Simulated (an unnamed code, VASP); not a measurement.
# Cross-check of TePb between VASP and the unnamed code

Wanted: the spread between two codes on one cell, functional and k mesh. The cell is taken from a series of runs on this material, whose earlier steps may have relaxed, scaled, displaced or heated it; both programs get it as it stands.

Method: plane waves, with VASP 6.6.1 beside it; PBE, in the unnamed code.

## (1) Set-up

It takes space group Fm-3m (No. 225, cubic). The conventional cell has a = 6.462 Å, b = 6.462 Å, c = 6.462 Å, α = 90.00°, β = 90.00°, γ = 90.00°. Nearest to Pb lie 6 Te at 3.23 Å. Nearest to Te lie 6 Pb at 3.23 Å. Farther neighbours and most contacts between anions are not listed.

## (2) the unnamed code: single point, PBE

Unnamed-code runs on PAW files that the input asks for by source.

A single point takes one fixed geometry, so differences don't come from the geometry; what else differs is listed under the comparison.

The input, input.yaml:

```yaml
crystal:
  lattice:
    - [6.462, 3.231, -3.231]
    - [-6.462, 3.231, -3.231]
    - [3.231, 3.231, 6.462]
  atoms:
    - { symbol: Pb, position: [0.5, 0.5, 0.0] }
    - { symbol: Pb, position: [0.0, 0.0, 0.0] }
    - { symbol: Pb, position: [0.5, 0.1666666667, 0.3333333333] }
    - { symbol: Pb, position: [0.0, 0.6666666667, 0.3333333333] }
    - { symbol: Pb, position: [0.5, 0.8333333333, 0.6666666667] }
    - { symbol: Pb, position: [0.0, 0.3333333333, 0.6666666667] }
    - { symbol: Te, position: [0.75, 0.5833333333, 0.6666666667] }
    - { symbol: Te, position: [0.25, 0.0833333333, 0.6666666667] }
    - { symbol: Te, position: [0.75, 0.25, 0.0] }
    - { symbol: Te, position: [0.25, 0.75, 0.0] }
    - { symbol: Te, position: [0.75, 0.9166666667, 0.3333333333] }
    - { symbol: Te, position: [0.25, 0.4166666667, 0.3333333333] }
kpoints:
  mp_grid: { grid: [4, 4, 4] }
scf:
  occupations: { method: fermi_dirac, width: 0.02 }
  n_extra_bands: 10
hamiltonian:
  xc: pbe
  pseudopotentials: { kind: paw, source: dft }
output:
  forces: true
  core_levels:
    shells: { Te: ["3d"], Pb: ["4f"] }
    counted_from: conduction_bottom
    add_spin: true
```

Command:

```sh
> dft run input.yaml --threads 4 --pin off --max-ram 8192MiB --backend cpu --events-out ev --progress --plain --runs-dir out
```

Numbers of over 12 decimals in the logs are rounded to 6 here.

The program printed:

```text
scf.n_extra_bands = 10 over 114 filled bands (N_el = 228.0): the run solves 124 bands
Engine: dft, x86_64-unknown-linux-gnu
Pseudopotentials: kind: paw
Pseudopotential: Pb, paw, valence charge 22, recommended cutoff 580 eV (normal), Pb.paw
Pseudopotential: Te, paw, valence charge 16, recommended cutoff 640 eV (normal), Te.paw
Functional definition: PBE
  parameter kappa = 0.804
  parameter beta = 0.066725
  exchange = pbe_x(kappa = kappa, mu = beta*pi^2/3)
  correlation = pbe_c(beta = beta)
Crystal: 12 atoms, lattice volume = 404.755 Å³
Basis set: ecut = 640 eV, 14869 PW (Γ), exchange–correlation on 144×144×144 points (8 copies of the dense FFT grid, shifted against one another)
Bands: 124, of which v1, the nominal top of the filled ones, is band 114 counted from 1 (113 counted from 0)
Symmetry: 24 space group operations
Space group: Fm-3m (ITA 225), of the structure as read, at distance tolerance 7.4e-5 Å
k-points: 24 of 64
Non-local potential: Pb, projectors of the file, l = 0: 3, l = 1: 3, l = 2: 3, l = 3: 2
Non-local potential: Te, projectors of the file, l = 0: 2, l = 1: 2, l = 2: 3, l = 3: 2
PAW form: soft (Blöchl's): semilocal exchange-correlation on the pseudo side does not see the compensation charge
PAW one-centre angular grid: Pb, 590 points (default); XC on 64 Gauss nodes
PAW one-centre angular grid: Te, 590 points (default); XC on 64 Gauss nodes
Initial density: superposition of atomic densities (chi_scale 0.1, normalization cell, long waves kept (reshape's long-wave potential 0.00 eV rms))
Initial wavefunctions: pseudopotential atomic-orbital guess
Functional: x = pbe(κ = 0.804, μ = 0.219515), c = pbe(β = 0.066725)
SCF iter   1: F=—  HF=-133660.562721 eV  |F-HF|=—  |Δ(HF+E_count)|=         —  Δρ=2.79e-2  dr2=8.84e0  ethr=3.10e-3  ⟨swp⟩=5.7  Hψ=10894  notcnv=0
preconditioner: auto → Resta (q_TF=auto, 2.479 Å⁻¹)  ε∞=3.6  [insulator: Δε(μ)=0.966 eV  Ē_g=12.637 eV  σ=0.020 eV  W_gap=1.00  n_scr=96 (ndim 8)  ℏωp=20.2 eV  f_vac=0.014  D(μ)=0.00/eV (n_scr^D=0)  ε∞_Penn≈3.6]
SCF iter   2: F=—  HF=-133657.960673 eV  |F-HF|=—  |Δ(HF+E_count)|=    2.60e0  Δρ=1.11e-2  dr2=1.30e0  ethr=3.10e-3  ⟨swp⟩=3.0  Hψ=4529  notcnv=0  defer=82
SCF iter   3: F=—  HF=-133657.585023 eV  |F-HF|=—  |Δ(HF+E_count)|=   3.76e-1  Δρ=3.34e-3  dr2=3.97e-2  ethr=5.70e-4  ⟨swp⟩=3.0  Hψ=4236  notcnv=0  defer=82
SCF iter   4: F=—  HF=-133657.592769 eV  |F-HF|=—  |Δ(HF+E_count)|=   7.75e-3  Δρ=8.92e-4  dr2=2.35e-3  ethr=1.74e-5  ⟨swp⟩=3.2  Hψ=6188  notcnv=0  defer=86
SCF iter   5: F=—  HF=-133657.595201 eV  |F-HF|=—  |Δ(HF+E_count)|=   2.43e-3  Δρ=1.10e-4  dr2=6.39e-5  ethr=1.03e-6  ⟨swp⟩=2.3  Hψ=4778  notcnv=0  defer=86
SCF iter   6: F=—  HF=-133657.595229 eV  |F-HF|=—  |Δ(HF+E_count)|=   2.80e-5  Δρ=3.32e-5  dr2=4.87e-6  ethr=2.80e-8  ⟨swp⟩=2.2  Hψ=5430  notcnv=0  defer=86
SCF iter   7: F=—  HF=-133657.595235 eV  |F-HF|=—  |Δ(HF+E_count)|=   5.38e-6  Δρ=1.23e-5  dr2=6.60e-7  ethr=2.14e-9  ⟨swp⟩=2.3  Hψ=5389  notcnv=0  defer=86
SCF iter   8: F=-133657.595235 eV  HF=-133657.595235 eV  |F-HF|=1.46e-8  |Δ(HF+E_count)|=   3.34e-7  Δρ=2.80e-6  dr2=2.92e-8  ethr=4.39e-11  ⟨swp⟩=13.4  Hψ=16766  notcnv=0
SCF 1 converged in 8 iterations: F = -133657.595235 eV  dr2 = 2.92e-8
  greatest PAW one-centre occupation: 1.000 electrons in one spin orbital (limit 2), on the Pb atom at site 5 (counted from 0), in its partial waves of l = 0
── core hole 1/2: 4f of Pb 0 ──
── 4f of Pb 0: 138.258 eV over the cell without the hole, in 13 iterations ──
── core hole 2/2: 3d of Te 6 ──
── 3d of Te 6: 572.616 eV over the cell without the hole, in 10 iterations ──
SCF converged after 8 iterations
Free energy (F): -133657.595235 eV
Harris-Foulkes:  -133657.595235 eV  (|F-HF|=1.46e-8)
Internal energy: -133657.595235 eV  (E = F + TS)
E sigma→0 (E₀):  -133657.595235 eV
Fermi energy:    10.410505 eV
--- Per-component energies (eV) ---
  E_band       = -5769.873544
  E_kinetic    = 8215.315006
  E_local      = -41943.753957  (includes V_loc(G=0)·N_el)
  E_nonlocal   = 5367.911451
  E_hartree    = 14767.829166
  E_xc         = -3880.405911
  E_vxc        = -2900.998894  (∫ρ·V_xc dr)
  E_paw        = -88374.793063  (= ΣΔE_a)
  E_vpaw       = -4044.023518  (= ΣTr[D̂ρ^β])
  E_aug_tail   = 0.001032  (compensation charges beyond the density's cutoff)
  E_ewald      = -27809.698958
  E_smearing   = -0.000000  (= −TS)
  E_closure    = 0.000000  (closes the sum)
  Σ components = -133657.595235   (vs F -133657.595235, Δ=0.00e0)
--- Forces (eV/Å), atoms counted from 1 ---
  atom   1  Pb     0.00000000     0.00000000     0.00000000
  atom   2  Pb     0.00000000     0.00000000     0.00000000
  atom   3  Pb    -0.00000000     0.00000000     0.00000000
  atom   4  Pb    -0.00000000     0.00000000     0.00000000
  atom   5  Pb     0.00000000    -0.00000000     0.00000000
  atom   6  Pb    -0.00000000     0.00000000     0.00000000
  atom   7  Te    -0.00000000    -0.00000000    -0.00000000
  atom   8  Te     0.00000000     0.00000000    -0.00000000
  atom   9  Te     0.00000000    -0.00000000     0.00000000
  atom  10  Te    -0.00000000     0.00000000    -0.00000000
  atom  11  Te     0.00000000     0.00000000    -0.00000000
  atom  12  Te    -0.00000000    -0.00000000     0.00000000
  max |Σ_I F_I| component: 3.04e-25 eV/Å
--- Band table (eV; the first three rows and the last of 24) ---
  k-point 0: bands = [... 110 lower, 9.1492, 9.6242, 9.6242, 10.0434, 10.7775, 11.3173, 11.3174, 11.5383, ... 6 higher]
  k-point 1: bands = [... 110 lower, 9.4184, 9.5592, 9.5592, 9.6811, 11.2243, 11.2243, 11.7174, 11.7228, ... 6 higher]
  k-point 2: bands = [... 110 lower, 9.6242, 9.8370, 9.8370, 10.0434, 10.7775, 11.3173, 11.3173, 11.5383, ... 6 higher]
  k-point 23: bands = [... 110 lower, 8.9581, 9.4183, 9.4471, 9.4471, 11.4135, 11.4135, 11.7228, 11.8288, ... 6 higher]
--- Core levels from the conduction bottom, as differences alone (as output.core_levels.counted_from types it; a hole's nearest image at 7.9 Å) ---
  the holes have spin, beside a run without
  atom         alike  shell      binding/eV   shift/eV difference/eV images/eV   SCF
  Pb 0             6     4f               –     +0.000       138.258         –    13
  Te 6             6     3d               –     +0.000       572.616         –    10
  the dataset of Pb with a 4f hole: scattering error 0.004 eV; free atom: Dirac core, large and small components
  the two lines of Pb's 4f: 4f5/2 +2.749 eV and 4f7/2 -2.062 eV off its levels, 3 : 4 in strength
  the dataset of Te with a 3d hole: scattering error 0.002 eV; free atom: Dirac core, large and small components
  the two lines of Te's 3d: 3d3/2 +6.212 eV and 3d5/2 -4.141 eV off its levels, 2 : 3 in strength
```

It took 3.8 min on 4 threads of Intel Xeon 6975P-C (Granite Rapids), shared host; peak memory 4.5 GiB.

## (3) VASP: single point, PBE

The same cell, functional, mesh and smearing now go to VASP, with its own data sets.

Lines of VASP's logs that name or quote its potential files are left out.

The input, INCAR:

```
SYSTEM = TePb
PREC = Accurate
ENCUT = 400
EDIFF = 1E-06
NELM = 120
ISMEAR = -1
SIGMA = 0.02
LREAL = .FALSE.
ALGO = Normal
GGA = PE
NBANDS = 74
LORBIT = 11
LWAVE = .FALSE.
LCHARG = .FALSE.
ISIF = 2
LASPH = .TRUE.
GGA_COMPAT = .FALSE.
EFERMI = MIDGAP
KPAR = 2
```

The input, POSCAR:

```
TePb
1.0
    6.4620000000      3.2310000000     -3.2310000000
   -6.4620000000      3.2310000000     -3.2310000000
    3.2310000000      3.2310000000      6.4620000000
Pb Te
6 6
Direct
    0.5000000000      0.5000000000      0.0000000000
    0.0000000000      0.0000000000      0.0000000000
    0.5000000000      0.1666666667      0.3333333333
    0.0000000000      0.6666666667      0.3333333333
    0.5000000000      0.8333333333      0.6666666667
    0.0000000000      0.3333333333      0.6666666667
    0.7500000000      0.5833333333      0.6666666667
    0.2500000000      0.0833333333      0.6666666667
    0.7500000000      0.2500000000      0.0000000000
    0.2500000000      0.7500000000      0.0000000000
    0.7500000000      0.9166666667      0.3333333333
    0.2500000000      0.4166666667      0.3333333333
```

The input, KPOINTS:

```
Automatic mesh
0
Gamma
4 4 4
0 0 0
```

The projector-augmented-wave data sets are Pb_d and Te (PBE family, release 64).

Command:

```sh
> mpirun -np 2 vasp_std
```

The program printed:

```text
[banner, memory and clock lines left out]
running    2 mpi-ranks, on    1 nodes
 distrk:  each k-point on    1 cores,    2 groups
 distr:  one band on    1 cores,    1 groups

 POSCAR found type information on POSCAR PbTe
 POSCAR found :  2 types and      12 ions
 LDA part: xc-table for (Slater+PW92), standard interpolation
 POSCAR, INCAR and KPOINTS ok, starting setup
 FFT: planning ... GRIDC
 FFT: planning ... GRID_SOFT
 FFT: planning ... GRID
 WAVECAR not read
 entering main loop
       N       E                     dE             d eps       ncg     rms          rms(c)
DAV:   1     0.119953892458E+04    0.11995E+04   -0.44930E+04  3552   0.133E+03
DAV:   2     0.106490039916E+03   -0.10930E+04   -0.10622E+04  3730   0.398E+02
DAV:   3    -0.371528338957E+02   -0.14364E+03   -0.13935E+03  4446   0.175E+02
DAV:   4    -0.452753108053E+02   -0.81225E+01   -0.80555E+01  4168   0.455E+01
DAV:   5    -0.457215314348E+02   -0.44622E+00   -0.44581E+00  4798   0.941E+00    0.819E+00
DAV:   6    -0.450088614707E+02    0.71267E+00   -0.14338E+00  4896   0.455E+00    0.537E+00
DAV:   7    -0.450039935757E+02    0.48679E-02   -0.73686E-01  4756   0.240E+00    0.177E+00
DAV:   8    -0.450014832855E+02    0.25103E-02   -0.84765E-02  4228   0.142E+00    0.931E-01
DAV:   9    -0.450045462900E+02   -0.30630E-02   -0.55905E-03  4342   0.330E-01    0.119E-01
DAV:  10    -0.450040902506E+02    0.45604E-03   -0.13366E-03  4638   0.190E-01    0.580E-02
DAV:  11    -0.450042426452E+02   -0.15239E-03   -0.11010E-03  4412   0.139E-01    0.894E-02
DAV:  12    -0.450041966931E+02    0.45952E-04   -0.14263E-04  4214   0.554E-02    0.528E-02
DAV:  13    -0.450041884976E+02    0.81955E-05   -0.31001E-05  3670   0.195E-02    0.167E-02
DAV:  14    -0.450041878540E+02    0.64354E-06   -0.10110E-05  4518   0.163E-02    0.758E-03
DAV:  15    -0.450041887229E+02   -0.86887E-06   -0.10764E-06  2526   0.420E-03
   1 F= -.45004189E+02 E0= -.45004189E+02  d E =-.101415E-08
```

From OUTCAR (step 3):

```text
ion  position               nearest neighbor table
   1  0.500  0.500  0.000-   7 3.23  12 3.23   9 3.23  10 3.23  11 3.23   8 3.23
   2  0.000  0.000  0.000-   8 3.23  11 3.23   9 3.23  10 3.23   7 3.23  12 3.23
   3  0.500  0.167  0.333-   9 3.23   7 3.23  10 3.23  11 3.23  12 3.23   8 3.23
   4  0.000  0.667  0.333-  10 3.23   9 3.23   8 3.23  11 3.23  12 3.23   7 3.23
   5  0.500  0.833  0.667-  10 3.23   8 3.23   9 3.23   7 3.23  12 3.23  11 3.23
   6  0.000  0.333  0.667-   9 3.23   8 3.23   7 3.23  10 3.23  11 3.23  12 3.23
   7  0.750  0.583  0.667-   1 3.23   2 3.23   3 3.23   5 3.23   6 3.23   4 3.23
   8  0.250  0.083  0.667-   2 3.23   1 3.23   4 3.23   5 3.23   6 3.23   3 3.23
   9  0.750  0.250  0.000-   3 3.23   6 3.23   1 3.23   4 3.23   5 3.23   2 3.23
  10  0.250  0.750  0.000-   4 3.23   5 3.23   3 3.23   1 3.23   2 3.23   6 3.23
  11  0.750  0.917  0.333-   2 3.23   1 3.23   3 3.23   4 3.23   6 3.23   5 3.23
  12  0.250  0.417  0.333-   1 3.23   2 3.23   3 3.23   4 3.23   5 3.23   6 3.23

  LATTYP: Found a base centered monoclinic cell.
 ALAT       =     7.9143013589
 B/A-ratio  =     1.7320508076
 C/A-ratio  =     1.0000000000
 COS(beta)  =    -0.3333333333

 Subroutine GETGRP returns: Found  4 space group operations
 (whereof  4 operations were pure point group operations)

The static configuration has the point symmetry C_2h.

 Found     24 irreducible k-points:

   k-points           NKPTS =     24   k-points in BZ     NKDIM =     24   number of bands    NBANDS=     74

   dimension x,y,z NGX =    54 NGY =   54 NGZ =   54
   dimension x,y,z NGXF=   108 NGYF=  108 NGZF=  108

   ENCUT  =  400.0 eV  29.40 Ry    5.42 a.u.  12.91 12.91 12.91*2*pi/ulx,y,z

   NELECT =     120.0000    total number of electrons

 k-points in reciprocal lattice and weights: Automatic mesh
   0.00000000  0.00000000  0.00000000       0.016
   0.25000000  0.00000000  0.00000000       0.031
   0.50000000  0.00000000  0.00000000       0.016
   0.00000000  0.25000000 -0.00000000       0.062
   0.25000000  0.25000000 -0.00000000       0.062
   0.50000000  0.25000000  0.00000000       0.062
  -0.25000000  0.25000000 -0.00000000       0.062
   0.00000000  0.50000000 -0.00000000       0.031
   0.25000000  0.50000000  0.00000000       0.062
[...]
0.25000000  0.00000000  0.50000000       0.031
   0.50000000 -0.00000000  0.50000000       0.016

 average (electrostatic) potential at core
       1 -91.6485       2 -91.6485       3 -91.6485       4 -91.6485       5 -91.6485
       6 -91.6485       7 -88.2175       8 -88.2175       9 -88.2175      10 -88.2175
      11 -88.2175      12 -88.2175

 E-fermi :   5.9941

 k-point     1 :       0.0000    0.0000    0.0000
  band No.  band energies     occupation
    ...
     56       4.7369      2.00000
     57       4.7370      2.00000
     58       5.2106      2.00000
     59       5.2106      2.00000
     60       5.6265      2.00000
     61       6.3616      0.00000
     62       6.8975      0.00000
     63       6.8976      0.00000
     64       7.1192      0.00000
     65       7.1192      0.00000
    ...

 k-point     2 :       0.2500    0.0000    0.0000
  band No.  band energies     occupation
    ...
     56       4.6273      2.00000
     57       4.6274      2.00000
     58       5.0614      2.00000
     59       5.0614      2.00000
     60       5.3740      2.00000
     61       6.8137      0.00000
     62       7.2384      0.00000
     63       7.2384      0.00000
     64       7.2772      0.00000
     65       7.2772      0.00000
    ...

 k-point     3 :       0.5000    0.0000    0.0000
  band No.  band energies     occupation
    ...
     56       4.7139      2.00000
     57       4.7139      2.00000
     58       4.7139      2.00000
     59       4.9719      2.00000
     60       4.9719      2.00000
     61       7.6511      0.00000
     62       7.6511      0.00000
     63       7.6511      0.00000
     64       7.6511      0.00000
     65       7.7490      0.00000
    ...

  Total        5.2836006      5.2852059      5.2852059      0.0082228     -0.0054996     -0.0082228
  in kB       20.9145462     20.9209005     20.9209005      0.0325492     -0.0217694     -0.0325489
  external PRESSURE =      20.9187824 kB  Pullay stress =       0.0000000 kB

  energy-cutoff  :      400.00
  volume of cell :      404.75
      direct lattice vectors                 reciprocal lattice vectors
     6.462000000  3.231000000 -3.231000000     0.077375426  0.077375426 -0.077375426
    -6.462000000  3.231000000 -3.231000000    -0.077375426  0.128959043 -0.025791809
     3.231000000  3.231000000  6.462000000     0.000000000  0.103167234  0.103167234

 POSITION                                       TOTAL-FORCE (eV/Angst)
 -----------------------------------------------------------------------------------
      0.00000      3.23100     -3.23100         0.000000      0.000000     -0.000000
      0.00000      0.00000      0.00000        -0.000000      0.000000     -0.000000
      3.23100      3.23100     -0.00000        -0.000000      0.000000     -0.000000
     -3.23100      3.23100     -0.00000         0.000000      0.000000     -0.000000
      0.00000      6.46200      0.00000         0.000000      0.000000      0.000000
      0.00000      3.23100      3.23100        -0.000000     -0.000000     -0.000000
      3.23100      6.46200      0.00000         0.000000     -0.000000     -0.000000
      3.23100      3.23100      3.23100         0.000000     -0.000000      0.000000
      3.23100      3.23100     -3.23100         0.000000     -0.000000      0.000000
     -3.23100      3.23100     -3.23100        -0.000000     -0.000000      0.000000
     -0.00000      6.46200     -3.23100         0.000000     -0.000000      0.000000
     -0.00000      3.23100     -0.00000        -0.000000     -0.000000      0.000000
 -----------------------------------------------------------------------------------
    total drift:                               -0.000000      0.000000      0.000000

  FREE ENERGIE OF THE ION-ELECTRON SYSTEM (eV)
  ---------------------------------------------------
  free  energy   TOTEN  =       -45.0041887229 eV

  energy  without entropy=      -45.0041887219  energy(sigma->0) =      -45.00418872

 total charge
# of ion       s       p       d       tot
------------------------------------------
    1        1.461   0.579   9.833  11.873
    2        1.461   0.579   9.833  11.873
    3        1.461   0.579   9.833  11.873
    4        1.461   0.579   9.833  11.873
    5        1.461   0.579   9.833  11.873
    6        1.461   0.579   9.833  11.873
    7        1.374   2.004   0.018   3.396
    8        1.374   2.004   0.018   3.396
    9        1.374   2.004   0.018   3.396
   10        1.374   2.004   0.018   3.396
   11        1.374   2.004   0.018   3.396
   12        1.374   2.004   0.018   3.396
--------------------------------------------------
tot         17.008  15.497  59.109  91.613

[... 3 further parts left out ...]
```

The run ends at a pressure of 2.09 GPa.

## (4) Differences

Known differences besides the potentials themselves: the data sets hold 228 valence electrons in the unnamed code (on PAW files that the input asks for by source) and 120 in VASP; the cutoff is 640 eV in the unnamed code and 400 eV in VASP. Total energies have different zeros and are not compared.

Compared:

```csv
quantity,unnamed code,VASP,difference
gap on the k mesh (eV),0.734,0.735,-0.001
```

A gap on the mesh is an upper bound, since the band edges may lie between its points; neither run holds spin-orbit coupling, which can move the band edges of a compound of Pb.

## (5) What came out

```json
{
  "difference in gap on the k mesh (single point, PBE)": "-9.6e-4 eV"
}
```

The difference in gap on the k mesh is -9.6e-4 eV (single point, PBE), within the 0.08 eV picked in this series as the mark of a large difference. The data sets hold unlike numbers of valence electrons (228 in the unnamed code and 120 in VASP), so part of the differences may come from the potentials. How closely two codes agree says nothing of how well the functional describes the real material.

[Lines on the potential files, build, host, timing and source positions are cut from VASP's logs without a mark.]

[Logs are printed without paths, hosts, clocks, repeated set-up lines and the standing remarks that a program may print on its own settings, such as how far it seeks lower states.]

[Hosts, paths, dates, database ids (printed as entryN), source tags and the programs' standing remarks are cut or masked in the printed files.]

[VASP runs that did not converge can be left out without a line of their own.]
